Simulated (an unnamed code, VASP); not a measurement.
## Sn: VASP beside the unnamed code

One calculation is typed for both programs; each brings its own data sets. How far apart do they land? The cell is taken from a series of runs on this material, whose earlier steps may have relaxed, scaled, displaced or heated it; both programs get it as it stands.

Method: plane waves, with VASP 6.6.1 beside it; LDA, in the unnamed code.

**1. The structure**

The structure is cubic, space group Fd-3m (No. 227). Conventional cell: a = 6.340 Å, b = 6.340 Å, c = 6.340 Å, α = 90.00°, β = 90.00°, γ = 90.00°. Sn has 4 Sn at 2.75 Å nearest. That group holds within 0.01 Å; judged at 0.001 Å it is R-3m (No. 166).

**2. VASP: zone-centre phonons, LDA**

Second derivatives magnify differences that forces hide, and they need a tight electronic threshold.

Lines of VASP's logs that name or quote its potential files are left out.

The input, INCAR:

```
SYSTEM = Sn
PREC = Accurate
ENCUT = 500
EDIFF = 1E-08
NELM = 120
ISMEAR = 0
SIGMA = 0.015
LREAL = .FALSE.
ALGO = Normal
GGA = PW92
NBANDS = 20
LORBIT = 11
LWAVE = .FALSE.
LCHARG = .FALSE.
ISIF = 2
ISYM = 2
IBRION = 8
LASPH = .TRUE.
GGA_COMPAT = .FALSE.
KPAR = 2
```

The input, POSCAR:

```
Sn
1.0
   -0.0027045280      3.1686497849      3.1686497849
    3.1686497849     -0.0027045280      3.1686497849
    3.1686497849      3.1686497849     -0.0027045280
Sn
2
Direct
    0.4998821274      0.4998821274      0.4998821274
    0.7501178726      0.7501178726      0.7501178726
```

The input, KPOINTS:

```
Points of the shifted mesh
1728
Reciprocal
 0.0416666667  0.0416666667  0.0416666667 1
 0.0416666667  0.0416666667  0.1250000000 1
 0.0416666667  0.0416666667  0.2083333333 1
 0.0416666667  0.0416666667  0.2916666667 1
 0.0416666667  0.0416666667  0.3750000000 1
 0.0416666667  0.0416666667  0.4583333333 1
 0.0416666667  0.0416666667  0.5416666667 1
 0.0416666667  0.0416666667  0.6250000000 1
 0.0416666667  0.0416666667  0.7083333333 1
 0.0416666667  0.0416666667  0.7916666667 1
 0.0416666667  0.0416666667  0.8750000000 1
 0.0416666667  0.0416666667  0.9583333333 1
 0.0416666667  0.1250000000  0.0416666667 1
 0.0416666667  0.1250000000  0.1250000000 1
 0.0416666667  0.1250000000  0.2083333333 1
 0.0416666667  0.1250000000  0.2916666667 1
 0.0416666667  0.1250000000  0.3750000000 1
 0.0416666667  0.1250000000  0.4583333333 1
 0.0416666667  0.1250000000  0.5416666667 1
 0.0416666667  0.1250000000  0.6250000000 1
 0.0416666667  0.1250000000  0.7083333333 1
 0.0416666667  0.1250000000  0.7916666667 1
 0.0416666667  0.1250000000  0.8750000000 1
 0.0416666667  0.1250000000  0.9583333333 1
 0.0416666667  0.2083333333  0.0416666667 1
 0.0416666667  0.2083333333  0.1250000000 1
 0.0416666667  0.2083333333  0.2083333333 1
 0.0416666667  0.2083333333  0.2916666667 1
 0.0416666667  0.2083333333  0.3750000000 1
 0.0416666667  0.2083333333  0.4583333333 1
 0.0416666667  0.2083333333  0.5416666667 1
 0.0416666667  0.2083333333  0.6250000000 1
 0.0416666667  0.2083333333  0.7083333333 1
 0.0416666667  0.2083333333  0.7916666667 1
 0.0416666667  0.2083333333  0.8750000000 1
 0.0416666667  0.2083333333  0.9583333333 1
 0.0416666667  0.2916666667  0.0416666667 1
 0.0416666667  0.2916666667  0.1250000000 1
 0.0416666667  0.2916666667  0.2083333333 1
 0.0416666667  0.2916666667  0.2916666667 1
 0.0416666667  0.2916666667  0.3750000000 1
 0.0416666667  0.2916666667  0.4583333333 1
 0.0416666667  0.2916666667  0.5416666667 1
 0.0416666667  0.2916666667  0.6250000000 1
 0.0416666667  0.2916666667  0.7083333333 1
 0.0416666667  0.2916666667  0.7916666667 1
 0.0416666667  0.2916666667  0.8750000000 1
 0.0416666667  0.2916666667  0.9583333333 1
 0.0416666667  0.3750000000  0.0416666667 1
 0.0416666667  0.3750000000  0.1250000000 1
 0.0416666667  0.3750000000  0.2083333333 1
 0.0416666667  0.3750000000  0.2916666667 1
 0.0416666667  0.3750000000  0.3750000000 1
 0.0416666667  0.3750000000  0.4583333333 1
 0.0416666667  0.3750000000  0.5416666667 1
 0.0416666667  0.3750000000  0.6250000000 1
 0.0416666667  0.3750000000  0.7083333333 1
 0.0416666667  0.3750000000  0.7916666667 1
 0.0416666667  0.3750000000  0.8750000000 1
 0.0416666667  0.3750000000  0.9583333333 1
 0.0416666667  0.4583333333  0.0416666667 1
 0.0416666667  0.4583333333  0.1250000000 1
 0.0416666667  0.4583333333  0.2083333333 1
 0.0416666667  0.4583333333  0.2916666667 1
 0.0416666667  0.4583333333  0.3750000000 1
 0.0416666667  0.4583333333  0.4583333333 1
 0.0416666667  0.4583333333  0.5416666667 1
 0.0416666667  0.4583333333  0.6250000000 1
 0.0416666667  0.4583333333  0.7083333333 1
 0.0416666667  0.4583333333  0.7916666667 1
 0.0416666667  0.4583333333  0.8750000000 1
 0.0416666667  0.4583333333  0.9583333333 1
 0.0416666667  0.5416666667  0.0416666667 1
 0.0416666667  0.5416666667  0.1250000000 1
 0.0416666667  0.5416666667  0.2083333333 1
 0.0416666667  0.5416666667  0.2916666667 1
 0.0416666667  0.5416666667  0.3750000000 1
 0.0416666667  0.5416666667  0.4583333333 1
 0.0416666667  0.5416666667  0.5416666667 1
 0.0416666667  0.5416666667  0.6250000000 1
 0.0416666667  0.5416666667  0.7083333333 1
 0.0416666667  0.5416666667  0.7916666667 1
 0.0416666667  0.5416666667  0.8750000000 1
 0.0416666667  0.5416666667  0.9583333333 1
 0.0416666667  0.6250000000  0.0416666667 1
 0.0416666667  0.6250000000  0.1250000000 1
 0.0416666667  0.6250000000  0.2083333333 1
 0.0416666667  0.6250000000  0.2916666667 1
 0.0416666667  0.6250000000  0.3750000000 1
 0.0416666667  0.6250000000  0.4583333333 1
 0.0416666667  0.6250000000  0.5416666667 1
 0.0416666667  0.6250000000  0.6250000000 1
 0.0416666667  0.6250000000  0.7083333333 1
 0.0416666667  0.6250000000  0.7916666667 1
 0.0416666667  0.6250000000  0.8750000000 1
 0.0416666667  0.6250000000  0.9583333333 1
 0.0416666667  0.7083333333  0.0416666667 1
 0.0416666667  0.7083333333  0.1250000000 1
 0.0416666667  0.7083333333  0.2083333333 1
 0.0416666667  0.7083333333  0.2916666667 1
 0.0416666667  0.7083333333  0.3750000000 1
 0.0416666667  0.7083333333  0.4583333333 1
 0.0416666667  0.7083333333  0.5416666667 1
 0.0416666667  0.7083333333  0.6250000000 1
 0.0416666667  0.7083333333  0.7083333333 1
 0.0416666667  0.7083333333  0.7916666667 1
 0.0416666667  0.7083333333  0.8750000000 1
 0.0416666667  0.7083333333  0.9583333333 1
 0.0416666667  0.7916666667  0.0416666667 1
 0.0416666667  0.7916666667  0.1250000000 1
 0.0416666667  0.7916666667  0.2083333333 1
 0.0416666667  0.7916666667  0.2916666667 1
[... 1390 lines left out ...]
 0.8750000000  0.4583333333  0.1250000000 1
 0.8750000000  0.4583333333  0.2083333333 1
 0.8750000000  0.4583333333  0.2916666667 1
 0.8750000000  0.4583333333  0.3750000000 1
 0.8750000000  0.4583333333  0.4583333333 1
 0.8750000000  0.4583333333  0.5416666667 1
 0.8750000000  0.4583333333  0.6250000000 1
 0.8750000000  0.4583333333  0.7083333333 1
 0.8750000000  0.4583333333  0.7916666667 1
 0.8750000000  0.4583333333  0.8750000000 1
 0.8750000000  0.4583333333  0.9583333333 1
 0.8750000000  0.5416666667  0.0416666667 1
 0.8750000000  0.5416666667  0.1250000000 1
 0.8750000000  0.5416666667  0.2083333333 1
 0.8750000000  0.5416666667  0.2916666667 1
 0.8750000000  0.5416666667  0.3750000000 1
 0.8750000000  0.5416666667  0.4583333333 1
 0.8750000000  0.5416666667  0.5416666667 1
 0.8750000000  0.5416666667  0.6250000000 1
 0.8750000000  0.5416666667  0.7083333333 1
 0.8750000000  0.5416666667  0.7916666667 1
 0.8750000000  0.5416666667  0.8750000000 1
 0.8750000000  0.5416666667  0.9583333333 1
 0.8750000000  0.6250000000  0.0416666667 1
 0.8750000000  0.6250000000  0.1250000000 1
 0.8750000000  0.6250000000  0.2083333333 1
 0.8750000000  0.6250000000  0.2916666667 1
 0.8750000000  0.6250000000  0.3750000000 1
 0.8750000000  0.6250000000  0.4583333333 1
 0.8750000000  0.6250000000  0.5416666667 1
 0.8750000000  0.6250000000  0.6250000000 1
 0.8750000000  0.6250000000  0.7083333333 1
 0.8750000000  0.6250000000  0.7916666667 1
 0.8750000000  0.6250000000  0.8750000000 1
 0.8750000000  0.6250000000  0.9583333333 1
 0.8750000000  0.7083333333  0.0416666667 1
 0.8750000000  0.7083333333  0.1250000000 1
 0.8750000000  0.7083333333  0.2083333333 1
 0.8750000000  0.7083333333  0.2916666667 1
 0.8750000000  0.7083333333  0.3750000000 1
 0.8750000000  0.7083333333  0.4583333333 1
 0.8750000000  0.7083333333  0.5416666667 1
 0.8750000000  0.7083333333  0.6250000000 1
 0.8750000000  0.7083333333  0.7083333333 1
 0.8750000000  0.7083333333  0.7916666667 1
 0.8750000000  0.7083333333  0.8750000000 1
 0.8750000000  0.7083333333  0.9583333333 1
 0.8750000000  0.7916666667  0.0416666667 1
 0.8750000000  0.7916666667  0.1250000000 1
 0.8750000000  0.7916666667  0.2083333333 1
 0.8750000000  0.7916666667  0.2916666667 1
 0.8750000000  0.7916666667  0.3750000000 1
 0.8750000000  0.7916666667  0.4583333333 1
 0.8750000000  0.7916666667  0.5416666667 1
 0.8750000000  0.7916666667  0.6250000000 1
 0.8750000000  0.7916666667  0.7083333333 1
 0.8750000000  0.7916666667  0.7916666667 1
 0.8750000000  0.7916666667  0.8750000000 1
 0.8750000000  0.7916666667  0.9583333333 1
 0.8750000000  0.8750000000  0.0416666667 1
 0.8750000000  0.8750000000  0.1250000000 1
 0.8750000000  0.8750000000  0.2083333333 1
 0.8750000000  0.8750000000  0.2916666667 1
 0.8750000000  0.8750000000  0.3750000000 1
 0.8750000000  0.8750000000  0.4583333333 1
 0.8750000000  0.8750000000  0.5416666667 1
 0.8750000000  0.8750000000  0.6250000000 1
 0.8750000000  0.8750000000  0.7083333333 1
 0.8750000000  0.8750000000  0.7916666667 1
 0.8750000000  0.8750000000  0.8750000000 1
 0.8750000000  0.8750000000  0.9583333333 1
 0.8750000000  0.9583333333  0.0416666667 1
 0.8750000000  0.9583333333  0.1250000000 1
 0.8750000000  0.9583333333  0.2083333333 1
 0.8750000000  0.9583333333  0.2916666667 1
 0.8750000000  0.9583333333  0.3750000000 1
 0.8750000000  0.9583333333  0.4583333333 1
 0.8750000000  0.9583333333  0.5416666667 1
 0.8750000000  0.9583333333  0.6250000000 1
 0.8750000000  0.9583333333  0.7083333333 1
 0.8750000000  0.9583333333  0.7916666667 1
 0.8750000000  0.9583333333  0.8750000000 1
 0.8750000000  0.9583333333  0.9583333333 1
 0.9583333333  0.0416666667  0.0416666667 1
 0.9583333333  0.0416666667  0.1250000000 1
 0.9583333333  0.0416666667  0.2083333333 1
 0.9583333333  0.0416666667  0.2916666667 1
 0.9583333333  0.0416666667  0.3750000000 1
 0.9583333333  0.0416666667  0.4583333333 1
 0.9583333333  0.0416666667  0.5416666667 1
 0.9583333333  0.0416666667  0.6250000000 1
 0.9583333333  0.0416666667  0.7083333333 1
 0.9583333333  0.0416666667  0.7916666667 1
 0.9583333333  0.0416666667  0.8750000000 1
 0.9583333333  0.0416666667  0.9583333333 1
 0.9583333333  0.1250000000  0.0416666667 1
 0.9583333333  0.1250000000  0.1250000000 1
 0.9583333333  0.1250000000  0.2083333333 1
 0.9583333333  0.1250000000  0.2916666667 1
 0.9583333333  0.1250000000  0.3750000000 1
 0.9583333333  0.1250000000  0.4583333333 1
 0.9583333333  0.1250000000  0.5416666667 1
 0.9583333333  0.1250000000  0.6250000000 1
 0.9583333333  0.1250000000  0.7083333333 1
 0.9583333333  0.1250000000  0.7916666667 1
 0.9583333333  0.1250000000  0.8750000000 1
 0.9583333333  0.1250000000  0.9583333333 1
 0.9583333333  0.2083333333  0.0416666667 1
 0.9583333333  0.2083333333  0.1250000000 1
 0.9583333333  0.2083333333  0.2083333333 1
 0.9583333333  0.2083333333  0.2916666667 1
 0.9583333333  0.2083333333  0.3750000000 1
 0.9583333333  0.2083333333  0.4583333333 1
 0.9583333333  0.2083333333  0.5416666667 1
 0.9583333333  0.2083333333  0.6250000000 1
 0.9583333333  0.2083333333  0.7083333333 1
 0.9583333333  0.2083333333  0.7916666667 1
 0.9583333333  0.2083333333  0.8750000000 1
 0.9583333333  0.2083333333  0.9583333333 1
 0.9583333333  0.2916666667  0.0416666667 1
 0.9583333333  0.2916666667  0.1250000000 1
 0.9583333333  0.2916666667  0.2083333333 1
 0.9583333333  0.2916666667  0.2916666667 1
 0.9583333333  0.2916666667  0.3750000000 1
 0.9583333333  0.2916666667  0.4583333333 1
 0.9583333333  0.2916666667  0.5416666667 1
 0.9583333333  0.2916666667  0.6250000000 1
 0.9583333333  0.2916666667  0.7083333333 1
 0.9583333333  0.2916666667  0.7916666667 1
 0.9583333333  0.2916666667  0.8750000000 1
 0.9583333333  0.2916666667  0.9583333333 1
 0.9583333333  0.3750000000  0.0416666667 1
 0.9583333333  0.3750000000  0.1250000000 1
 0.9583333333  0.3750000000  0.2083333333 1
 0.9583333333  0.3750000000  0.2916666667 1
 0.9583333333  0.3750000000  0.3750000000 1
 0.9583333333  0.3750000000  0.4583333333 1
 0.9583333333  0.3750000000  0.5416666667 1
 0.9583333333  0.3750000000  0.6250000000 1
 0.9583333333  0.3750000000  0.7083333333 1
 0.9583333333  0.3750000000  0.7916666667 1
 0.9583333333  0.3750000000  0.8750000000 1
 0.9583333333  0.3750000000  0.9583333333 1
 0.9583333333  0.4583333333  0.0416666667 1
 0.9583333333  0.4583333333  0.1250000000 1
 0.9583333333  0.4583333333  0.2083333333 1
 0.9583333333  0.4583333333  0.2916666667 1
 0.9583333333  0.4583333333  0.3750000000 1
 0.9583333333  0.4583333333  0.4583333333 1
 0.9583333333  0.4583333333  0.5416666667 1
 0.9583333333  0.4583333333  0.6250000000 1
 0.9583333333  0.4583333333  0.7083333333 1
 0.9583333333  0.4583333333  0.7916666667 1
 0.9583333333  0.4583333333  0.8750000000 1
 0.9583333333  0.4583333333  0.9583333333 1
 0.9583333333  0.5416666667  0.0416666667 1
 0.9583333333  0.5416666667  0.1250000000 1
 0.9583333333  0.5416666667  0.2083333333 1
 0.9583333333  0.5416666667  0.2916666667 1
 0.9583333333  0.5416666667  0.3750000000 1
 0.9583333333  0.5416666667  0.4583333333 1
 0.9583333333  0.5416666667  0.5416666667 1
 0.9583333333  0.5416666667  0.6250000000 1
 0.9583333333  0.5416666667  0.7083333333 1
 0.9583333333  0.5416666667  0.7916666667 1
 0.9583333333  0.5416666667  0.8750000000 1
 0.9583333333  0.5416666667  0.9583333333 1
 0.9583333333  0.6250000000  0.0416666667 1
 0.9583333333  0.6250000000  0.1250000000 1
 0.9583333333  0.6250000000  0.2083333333 1
 0.9583333333  0.6250000000  0.2916666667 1
 0.9583333333  0.6250000000  0.3750000000 1
 0.9583333333  0.6250000000  0.4583333333 1
 0.9583333333  0.6250000000  0.5416666667 1
 0.9583333333  0.6250000000  0.6250000000 1
 0.9583333333  0.6250000000  0.7083333333 1
 0.9583333333  0.6250000000  0.7916666667 1
 0.9583333333  0.6250000000  0.8750000000 1
 0.9583333333  0.6250000000  0.9583333333 1
 0.9583333333  0.7083333333  0.0416666667 1
 0.9583333333  0.7083333333  0.1250000000 1
 0.9583333333  0.7083333333  0.2083333333 1
 0.9583333333  0.7083333333  0.2916666667 1
 0.9583333333  0.7083333333  0.3750000000 1
 0.9583333333  0.7083333333  0.4583333333 1
 0.9583333333  0.7083333333  0.5416666667 1
 0.9583333333  0.7083333333  0.6250000000 1
 0.9583333333  0.7083333333  0.7083333333 1
 0.9583333333  0.7083333333  0.7916666667 1
 0.9583333333  0.7083333333  0.8750000000 1
 0.9583333333  0.7083333333  0.9583333333 1
 0.9583333333  0.7916666667  0.0416666667 1
 0.9583333333  0.7916666667  0.1250000000 1
 0.9583333333  0.7916666667  0.2083333333 1
 0.9583333333  0.7916666667  0.2916666667 1
 0.9583333333  0.7916666667  0.3750000000 1
 0.9583333333  0.7916666667  0.4583333333 1
 0.9583333333  0.7916666667  0.5416666667 1
 0.9583333333  0.7916666667  0.6250000000 1
 0.9583333333  0.7916666667  0.7083333333 1
 0.9583333333  0.7916666667  0.7916666667 1
 0.9583333333  0.7916666667  0.8750000000 1
 0.9583333333  0.7916666667  0.9583333333 1
 0.9583333333  0.8750000000  0.0416666667 1
 0.9583333333  0.8750000000  0.1250000000 1
 0.9583333333  0.8750000000  0.2083333333 1
 0.9583333333  0.8750000000  0.2916666667 1
 0.9583333333  0.8750000000  0.3750000000 1
 0.9583333333  0.8750000000  0.4583333333 1
 0.9583333333  0.8750000000  0.5416666667 1
 0.9583333333  0.8750000000  0.6250000000 1
 0.9583333333  0.8750000000  0.7083333333 1
 0.9583333333  0.8750000000  0.7916666667 1
 0.9583333333  0.8750000000  0.8750000000 1
 0.9583333333  0.8750000000  0.9583333333 1
 0.9583333333  0.9583333333  0.0416666667 1
 0.9583333333  0.9583333333  0.1250000000 1
 0.9583333333  0.9583333333  0.2083333333 1
 0.9583333333  0.9583333333  0.2916666667 1
 0.9583333333  0.9583333333  0.3750000000 1
 0.9583333333  0.9583333333  0.4583333333 1
 0.9583333333  0.9583333333  0.5416666667 1
 0.9583333333  0.9583333333  0.6250000000 1
 0.9583333333  0.9583333333  0.7083333333 1
 0.9583333333  0.9583333333  0.7916666667 1
 0.9583333333  0.9583333333  0.8750000000 1
 0.9583333333  0.9583333333  0.9583333333 1
```

PAW data sets: Sn_d (LDA family, release 64).

The run is started by

```sh
mpirun -np 2 vasp_std
```

Numbers of over 12 decimals in the logs are rounded to 6 here.

Output:

```text
[banner, memory and clock lines left out]
running    2 mpi-ranks, on    1 nodes
 distrk:  each k-point on    1 cores,    2 groups
 distr:  one band on    1 cores,    1 groups

 POSCAR found type information on POSCAR Sn
 POSCAR found :  1 types and       2 ions
|                                                                             |
|               ----> ADVICE to this user running VASP <----                  |
|                                                                             |
|     You enforced a specific xc type in the INCAR file but a different       |
|     [... a line on the potential file left out ...]
|     I HOPE YOU KNOW WHAT YOU ARE DOING!                                     |
|                                                                             |

 LDA part: xc-table for (Slater(with rela. corr.)+PW92), standard interpolation
 POSCAR, INCAR and KPOINTS ok, starting setup
 FFT: planning ... GRIDC
 FFT: planning ... GRID_SOFT
 FFT: planning ... GRID
 WAVECAR not read
 entering main loop
       N       E                     dE             d eps       ncg     rms          rms(c)
DAV:   1     0.223815919857E+03    0.22382E+03   -0.14810E+04 69692   0.206E+03
DAV:   2     0.148848986235E+02   -0.20893E+03   -0.20499E+03 69316   0.447E+02
DAV:   3    -0.827308893780E+01   -0.23158E+02   -0.23007E+02 78840   0.144E+02
DAV:   4    -0.901995082773E+01   -0.74686E+00   -0.74649E+00 78880   0.292E+01
DAV:   5    -0.904563623001E+01   -0.25685E-01   -0.25685E-01 93728   0.531E+00    0.366E+00
DAV:   6    -0.894312597755E+01    0.10251E+00   -0.47859E-02 84684   0.230E+00    0.206E+00
DAV:   7    -0.889313791849E+01    0.49988E-01   -0.73415E-02 71984   0.237E+00    0.153E-01
DAV:   8    -0.889382808714E+01   -0.69017E-03   -0.59467E-03 80336   0.837E-01    0.569E-02
DAV:   9    -0.889391445308E+01   -0.86366E-04   -0.20097E-04 91236   0.104E-01    0.169E-02
DAV:  10    -0.889391223771E+01    0.22154E-05   -0.18519E-05 92860   0.476E-02    0.436E-03
DAV:  11    -0.889391253440E+01   -0.29670E-06   -0.14287E-06 74980   0.781E-03    0.218E-03
DAV:  12    -0.889391253713E+01   -0.27230E-08   -0.73866E-08 74404   0.212E-03
   1 F= -.88939125E+01 E0= -.88938993E+01  d E =-.265577E-04
 Linear response reoptimize wavefunctions to high precision
DAV:   1    -0.889391253613E+01    0.10014E-08   -0.71341E-09 74844   0.728E-04
DAV:   2    -0.889391253616E+01   -0.35016E-10   -0.39195E-10 45364   0.207E-04
 Linear response DOF=           1
 Linear response progress:
  Degree of freedom:   1/  1
       N       E                     dE             d eps       ncg     rms          rms(c)
RMM:   1    -0.216125445243E+00   -0.21613E+00    0.65821E-01 86634   0.105E+01
RMM:   2    -0.222987860884E+00   -0.68624E-02   -0.20739E-02120988   0.123E+00    0.763E-02
RMM:   3    -0.223202841277E+00   -0.21498E-03   -0.17470E-03126634   0.338E-01    0.362E-02
RMM:   4    -0.223148162194E+00    0.54679E-04   -0.12340E-04127630   0.103E-01    0.111E-02
RMM:   5    -0.223157817932E+00   -0.96557E-05   -0.16373E-05130022   0.335E-02    0.375E-03
RMM:   6    -0.223159318900E+00   -0.15010E-05   -0.11814E-06126517   0.999E-03    0.167E-03
RMM:   7    -0.223157982972E+00    0.13359E-05   -0.24400E-07127576   0.367E-03    0.327E-04
RMM:   8    -0.223155644979E+00    0.23380E-05   -0.67210E-08131565   0.134E-03    0.225E-04
RMM:   9    -0.223154177477E+00    0.14675E-05    0.16711E-08131549   0.535E-04    0.457E-05
RMM:  10    -0.223154428385E+00   -0.25091E-06   -0.19586E-09136963   0.237E-04    0.369E-05
RMM:  11    -0.223154279932E+00    0.14845E-06    0.43419E-08133206   0.122E-04    0.104E-05
RMM:  12    -0.223154263045E+00    0.16887E-07    0.29357E-08140854   0.703E-05    0.645E-06
RMM:  13    -0.223154238459E+00    0.24586E-07    0.23214E-08135308   0.476E-05    0.235E-06
RMM:  14    -0.223154217128E+00    0.21331E-07    0.13183E-08139593   0.367E-05    0.493E-07
RMM:  15    -0.223154211946E+00    0.51820E-08    0.70519E-09120389   0.309E-05    0.343E-07
 first order change of Fermi-energy   0.11336E+01
 force on displaced ion       1 direction 1 :  -8.814  -0.301  -0.301
 Linear response finished
```

Hardware: 2 MPI ranks of Intel Xeon Platinum 8375C at 2.90GHz (Ice Lake), shared host.

[end of part 1 of 2]

[Lines on the potential files, build, host, timing and source positions are cut from VASP's logs without a mark.]

[Logs are printed without paths, hosts, clocks, repeated set-up lines and the standing remarks that a program may print on its own settings, such as how far it seeks lower states.]

[Hosts, paths, dates, database ids (printed as entryN), source tags and the programs' standing remarks are cut or masked in the printed files.]

[VASP runs that did not converge can be left out without a line of their own.]
